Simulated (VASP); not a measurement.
# La2O3: energy above the fitted minimum against volume, fitted and tested on a withheld row

System: La2O3, 2 La and 3 O in the cell, space group P-3m1. From the study “La2O3: structure and properties in VASP”.

Method: Birch-Murnaghan fit, rev-vdW-DF2; plane waves and PAW (VASP 6.6.1). Spin-orbit coupling is left out, and with elements this heavy it would split and shift bands near the edges, and it can change the kind of a small gap. No search among competing phases was made, and a listed structure need not be the one stable at ambient conditions. All values are for a static lattice at zero temperature.

The table, with one value held back:

| volume (Å³/atom) | energy above the fitted minimum (eV/atom) |
| --- | --- |
| 15.313 | 0.02893 |
| 15.639 | ? |
| 15.965 | 0.00324 |
| 16.291 | 0.00001 |
| 16.617 | 0.00234 |
| 16.942 | 0.00968 |
| 17.268 | 0.02152 |

**Question.** What energy above the fitted minimum should the row at volume = 15.639 Å³/atom hold? Fit a suitable law to the other rows.

**Law.** Energy against volume follows the Birch–Murnaghan form, which is a polynomial in the Eulerian strain: third order, a cubic in t = (V/16.291)^(−2/3) − 1. In symbols, E = c0 + c1 t + c2 t² + c3 t³, with energy above the fitted minimum in eV/atom.

**Fit.** Least squares on 6 rows gives c0 = 1.0107e-5, c1 = 0.0260073, c2 = 15.5893 and c3 = 1.93617.

| volume (Å³/atom) | t | computed | fit | computed − fit |
| --- | --- | --- | --- | --- |
| 15.313 | 0.042137 | 0.02893 | 0.028931 | -0.000001 |
| 15.965 | 0.013567 | 0.00324 | 0.003237 | 0.000003 |
| 16.291 | 0 | 0.00001 | 0.000010 | 0.000000 |
| 16.617 | -0.013122 | 0.00234 | 0.002349 | -0.000009 |
| 16.942 | -0.025784 | 0.00968 | 0.009670 | 0.000010 |
| 17.268 | -0.038084 | 0.02152 | 0.021523 | -0.000003 |

The slope vanishes at t = -8.34e-4, so the minimum lies at V = 16.291 × (1 + t)^(−3/2) = 16.31 Å³/atom. There B = V d²E/dV² = (4/9)(1 + t)² (d²E/dt²) / V = 136 GPa.

**Prediction.** At volume = 15.639 Å³/atom, t = 0.027604, so the law predicts 0.012648 eV/atom. The computed value is 0.01264 eV/atom, 0.000008 below the prediction. The row lies between fitted rows, so this is an interpolation. The miss is 1.3 times the rms residual of the fit, 0.000006.

Measured cost of this study's runs, whether or not they are used above (VASP, rev-vdW-DF2, La2O3, 5 atoms, cutoff 520 eV), all on 4 MPI ranks of Intel Xeon Platinum 8559C (Emerald Rapids), shared host:

| run | k-mesh | runs | wall time |
| --- | --- | --- | --- |
| cell relaxation | 7×7×4 | 1 | 7.4 min |
| SCF | 7×7×4 | 9 | 46 s to 1.9 min each |
| SCF and bands | 7×7×4 | 1 | 3 min |
| SCF and DOS | 10×10×6 | 1 | 2.6 min |
| finite displacements | 7×7×4 | 1 | 25 min |

[Hosts, paths, dates, database ids (printed as entryN), source tags and the programs' standing remarks are cut or masked in the printed files.]

[A measured line is paired with the nearest computed mode of its activity, which favours agreement.]

[In band tables of VASP the shares of atoms and orbitals are scaled to a sum of 1 inside the atoms' spheres.]
